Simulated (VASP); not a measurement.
# CoIr (P-6m2) in VASP: a series of runs, part 2 of 2

VASP 6.6.1. Earlier steps stand in the parts before.

### Step 3. Single point, PBE, collinear spin, typed start

File INCAR:

```
SYSTEM = CoIr
ALGO = Normal ; EDIFF = 1E-7
ENCUT = 520 ; GGA = PE
ISIF = 2 ; ISMEAR = 0
ISPIN = 2 ; LASPH = .TRUE.
LCHARG = .TRUE. ; LELF = .TRUE.
LMAXMIX = 4 ; LORBIT = 11
LREAL = .FALSE. ; LVHAR = .TRUE.
LWAVE = .FALSE. ; MAGMOM = 3 1
NBANDS = 20 ; NELM = 150
PREC = Accurate ; SIGMA = 0.1
```

File KPOINTS:

```
k-points
0
G
  9 9 4
  0 0 0
```

File POSCAR:

```
CoIr
1.0
    2.6819793715      0.0000000000      0.0000000000
   -1.3409896857      2.3226622681      0.0000000000
    0.0000000000      0.0000000000      4.1713386103
Co Ir
1 1
Direct
    0.0000000000      0.0000000000      0.0000000000
    0.6666666667      0.3333333333      0.5000000000
```

Potentials or basis: VASP PAW PBE potentials, release 64 (Co, Ir).

On the command line:

```console
> cat potpaw_PBE.64/Co/POTCAR potpaw_PBE.64/Ir/POTCAR > POTCAR
> mpirun -np 1 vasp_std > vasp.out
```

Run time: 22 s. Hardware: 1 thread of AMD EPYC 9R45 (Zen 5), shared host; peak memory 0.14 GiB.

It converged, with:

- Free energy: -15.8273 eV
- Pressure: 0.0 GPa
- Band gap on the k mesh: none (metal or under the smearing width)
- Net moment: 1.95 μB per cell
- Site moments: Co +1.66; Ir +0.31 μB
- Valence electrons inside the program's atomic spheres: Co 8.14; Ir 8.42

Stress tensor (GPa, compression positive):
```
 0.12  0.00  0.00
 0.00  0.12  0.00
 0.00  0.00 -0.18
```

Levels at points of the mesh, in eV from the Fermi level:
Spin up:
```tsv
k point	band 8	band 9	band 10	band 11	band 12	band 13
(0.00, 0.00, 0.00)	-2.29	-2.29	-0.01	-0.01	0.09	7.36
(0.00, 0.00, 0.50)	-2.83	-1.39	-1.39	-0.12	-0.12	13.23
```
Spin down:
```tsv
k point	band 4	band 5	band 6	band 7	band 8	band 9	band 10	band 11	band 12	band 13
(0.00, 0.00, 0.00)	-3.11	-1.38	-1.12	-1.12	-0.80	-0.80	0.09	0.81	0.81	7.87
(0.00, 0.00, 0.50)	-3.30	-3.30	-1.54	-1.54	-1.52	0.17	0.17	0.58	0.58	13.54
```

Caveat: the k mesh is coarse (spacing up to 0.38 Å⁻¹), so the values aren't converged.

### Step 4. Relaxation of cell and atoms, PBE, collinear spin, typed start

This run uses another cell than the first one, of 12.71 Å³/atom, 0.977 times its volume.

File INCAR:

```
SYSTEM = CoIr
  ALGO = Fast
  EDIFF = 1E-7
  EDIFFG = -0.04
  ENCUT = 600
  GGA = PE
  IBRION = 2
  ISIF = 3
  ISMEAR = 0
  ISPIN = 2
  LASPH = .True.
  LCHARG = .False.
  LMAXMIX = 4
  LORBIT = 11
  LREAL = .False.
  LWAVE = .False.
  MAGMOM = 3 1
  NELM = 150
  NSW = 90
  PREC = Accurate
  SIGMA = 0.1
```

File KPOINTS:

```
k-points
0
Gamma
  9 9 4
  0 0 0
```

File POSCAR:

```
CoIr
1.0
    2.6746399400      0.0000000000      0.0000000000
   -1.3373199700      2.3163061100      0.0000000000
    0.0000000000      0.0000000000      4.1025209400
Co Ir
1 1
Direct
    0.0000000000      0.0000000000      0.0000000000
    0.6666666900      0.3333333400      0.5000000000
```

On the command line:

```console
> cat potpaw_PBE.64/Co/POTCAR potpaw_PBE.64/Ir/POTCAR > POTCAR
> mpirun -np 1 vasp_std > vasp.out
```

Run time: 86 s. Hardware: 1 thread of AMD EPYC 9R45 (Zen 5), shared host; peak memory 0.16 GiB.

The run converged. Its results:

```
Free energy                                           : -15.8270 eV
Relaxed volume                                        : 13.00 Å³/atom
Relaxed cell                                          : a = 2.682 Å, b = 2.682 Å, c = 4.172 Å, α = 90.00°, β = 90.00°, γ = 120.00°
Space group after relaxing (to 0.05 Å)                : P-6m2 (No. 187)
Energy gained by relaxing                             : 6.1 meV/atom
Ionic steps                                           : 4
Pressure after relaxing                               : 0.0 GPa
Band gap on the k mesh                                : none (metal or under the smearing width)
Net moment                                            : 1.95 μB per cell
Site moments                                          : Co +1.66; Ir +0.31 μB
Valence electrons inside the program's atomic spheres : Co 8.14; Ir 8.42
```

Stress tensor (GPa, compression positive):
```
 0.09  0.00  0.00
 0.00  0.09  0.00
 0.00  0.00 -0.20
```

The path:
| step | energy change (eV) | largest force (eV/Å) | pressure (GPa) | volume (Å³) |
| --- | --- | --- | --- | --- |
| 1 | 0.0000 | 0.0000 | 5.70 | 25.42 |
| 2 | 0.0252 | 0.0000 | -10.03 | 27.12 |
| 3 | -0.0109 | 0.0000 | -0.38 | 26.00 |
| 4 | -0.0122 | 0.0000 | -0.01 | 25.99 |

Final structure:
```cif
data_structure
_symmetry_space_group_name_H-M 'P 1'
_symmetry_Int_Tables_number 1
_cell_length_a 2.6822
_cell_length_b 2.6822
_cell_length_c 4.1716
_cell_angle_alpha 90.000
_cell_angle_beta 90.000
_cell_angle_gamma 120.000
_cell_volume 25.99
loop_
_atom_site_label
_atom_site_type_symbol
_atom_site_fract_x
_atom_site_fract_y
_atom_site_fract_z
_atom_site_occupancy
Co1 Co 0.00000 0.00000 0.00000 1
Ir1 Ir 0.66667 0.33333 0.50000 1
```

Levels at points of the mesh, in eV from the Fermi level:
Spin up:
| k point | band 6 | band 7 | band 8 | band 9 | band 10 | band 11 | band 12 | band 13 | band 14 | band 15 |
| --- | --- | --- | --- | --- | --- | --- | --- | --- | --- | --- |
| (0.00, 0.00, 0.00) | -2.43 | -2.43 | -2.29 | -2.29 | -0.01 | -0.01 | 0.09 | 7.36 | 15.72 | 20.72 |
| (0.00, 0.00, 0.50) | -2.99 | -2.83 | -2.83 | -1.39 | -1.39 | -0.12 | -0.12 | 13.23 | 15.49 | 17.66 |
Spin down:
```tsv
k point	band 5	band 6	band 7	band 8	band 9	band 10	band 11	band 12
(0.00, 0.00, 0.00)	-1.37	-1.12	-1.12	-0.80	-0.80	0.09	0.81	0.81
(0.00, 0.00, 0.50)	-3.29	-1.54	-1.54	-1.51	0.17	0.17	0.58	0.58
```

Caveat: the k mesh is coarse (spacing up to 0.38 Å⁻¹), so the values aren't converged. The run has no spin-orbit coupling, so splittings on Ir are missing.

### Step 5. Single point, PBE, collinear spin, typed start

This run uses another cell than the first one, of 12.71 Å³/atom, 0.977 times its volume.

File INCAR:

```
PREC     = Accurate       # precision mode
ENCUT    = 520            # plane-wave cutoff, eV
EDIFF    = 1E-7           # SCF threshold, eV
ISMEAR   = 0              # smearing method
SIGMA    = 0.1            # smearing width, eV
LREAL    = False          # projectors in reciprocal space
LASPH    = True           # aspherical terms in the spheres
NELM     = 150            # most SCF steps
ALGO     = Normal         # electronic algorithm
ISIF     = 2              # what is computed and relaxed
LWAVE    = False          # write WAVECAR
LCHARG   = False          # write CHGCAR
ISPIN    = 2              # spin polarisation
MAGMOM   = 3 1            # initial moments
LORBIT   = 11             # projections on sites
LMAXMIX  = 4              # l up to which the mixer works
GGA      = PE             # functional
NBANDS   = 20             # bands
```

File KPOINTS:

```
regular mesh
0
Gamma
  9 9 4
```

POSCAR is that of step 4.

On the command line:

```console
> cat potpaw_PBE.64/Co/POTCAR potpaw_PBE.64/Ir/POTCAR > POTCAR
> mpirun -np 1 vasp_std > vasp.out
```

Run time: 22 s. Hardware: 1 thread of AMD EPYC 9R45 (Zen 5), shared host; peak memory 0.14 GiB.

The run converged. Its results:

```
Free energy                                           : -15.8150 eV
Pressure                                              : 5.7 GPa
Band gap on the k mesh                                : none (metal or under the smearing width)
Net moment                                            : 1.84 μB per cell
Site moments                                          : Co +1.57; Ir +0.28 μB
Valence electrons inside the program's atomic spheres : Co 8.20; Ir 8.48
```

Stress tensor (GPa, compression positive):
```
4.68 0.00 0.00
0.00 4.68 0.00
0.00 0.00 7.77
```

Levels at points of the mesh, in eV from the Fermi level:
Spin up:
| k point | band 7 | band 8 | band 9 | band 10 | band 11 | band 12 | band 13 | band 14 |
| --- | --- | --- | --- | --- | --- | --- | --- | --- |
| (0.00, 0.00, 0.00) | -2.45 | -2.37 | -2.37 | -0.02 | -0.02 | 0.19 | 7.79 | 15.64 |
| (0.00, 0.00, 0.50) | -2.92 | -2.92 | -1.35 | -1.35 | -0.13 | -0.13 | 13.61 | 15.39 |
Spin down:
```csv
k point,band 4,band 5,band 6,band 7,band 8,band 9,band 10,band 11,band 12,band 13
"(0.00, 0.00, 0.00)",-3.24,-1.40,-1.32,-1.32,-0.89,-0.89,0.19,0.76,0.76,8.27
"(0.00, 0.00, 0.50)",-3.46,-3.46,-1.73,-1.73,-1.60,0.09,0.09,0.55,0.55,13.90
```

Caveat: the k mesh is coarse (spacing up to 0.38 Å⁻¹), so the values aren't converged.

### Step 6. Overview

```csv
task,cell,k mesh,cutoff (eV),mesh quality,gap on the mesh (eV),pressure (GPa),moment (μB)
single point,"P-6m2, 13.0 Å³/atom",24 × 24 × 14,520,not flagged,none,0.1,1.97
single point,"P-6m2, 12.99 Å³/atom",9 × 9 × 4,520,coarse,none,0.0,1.95
relaxation of cell and atoms,relaxed,9 × 9 × 4,600,coarse,none,0.0,1.95
single point,"P-6m2, 12.71 Å³/atom",9 × 9 × 4,520,coarse,none,5.7,1.84
```

Alike in all rows: level PBE; potentials or basis VASP PAW PBE potentials, release 64 (Co, Ir); spin collinear, typed start; smearing gaussian 0.1 eV.

Caveats: some runs use coarse meshes.

Total energies depend on the potentials used, so only differences within one code and one set of settings carry meaning.
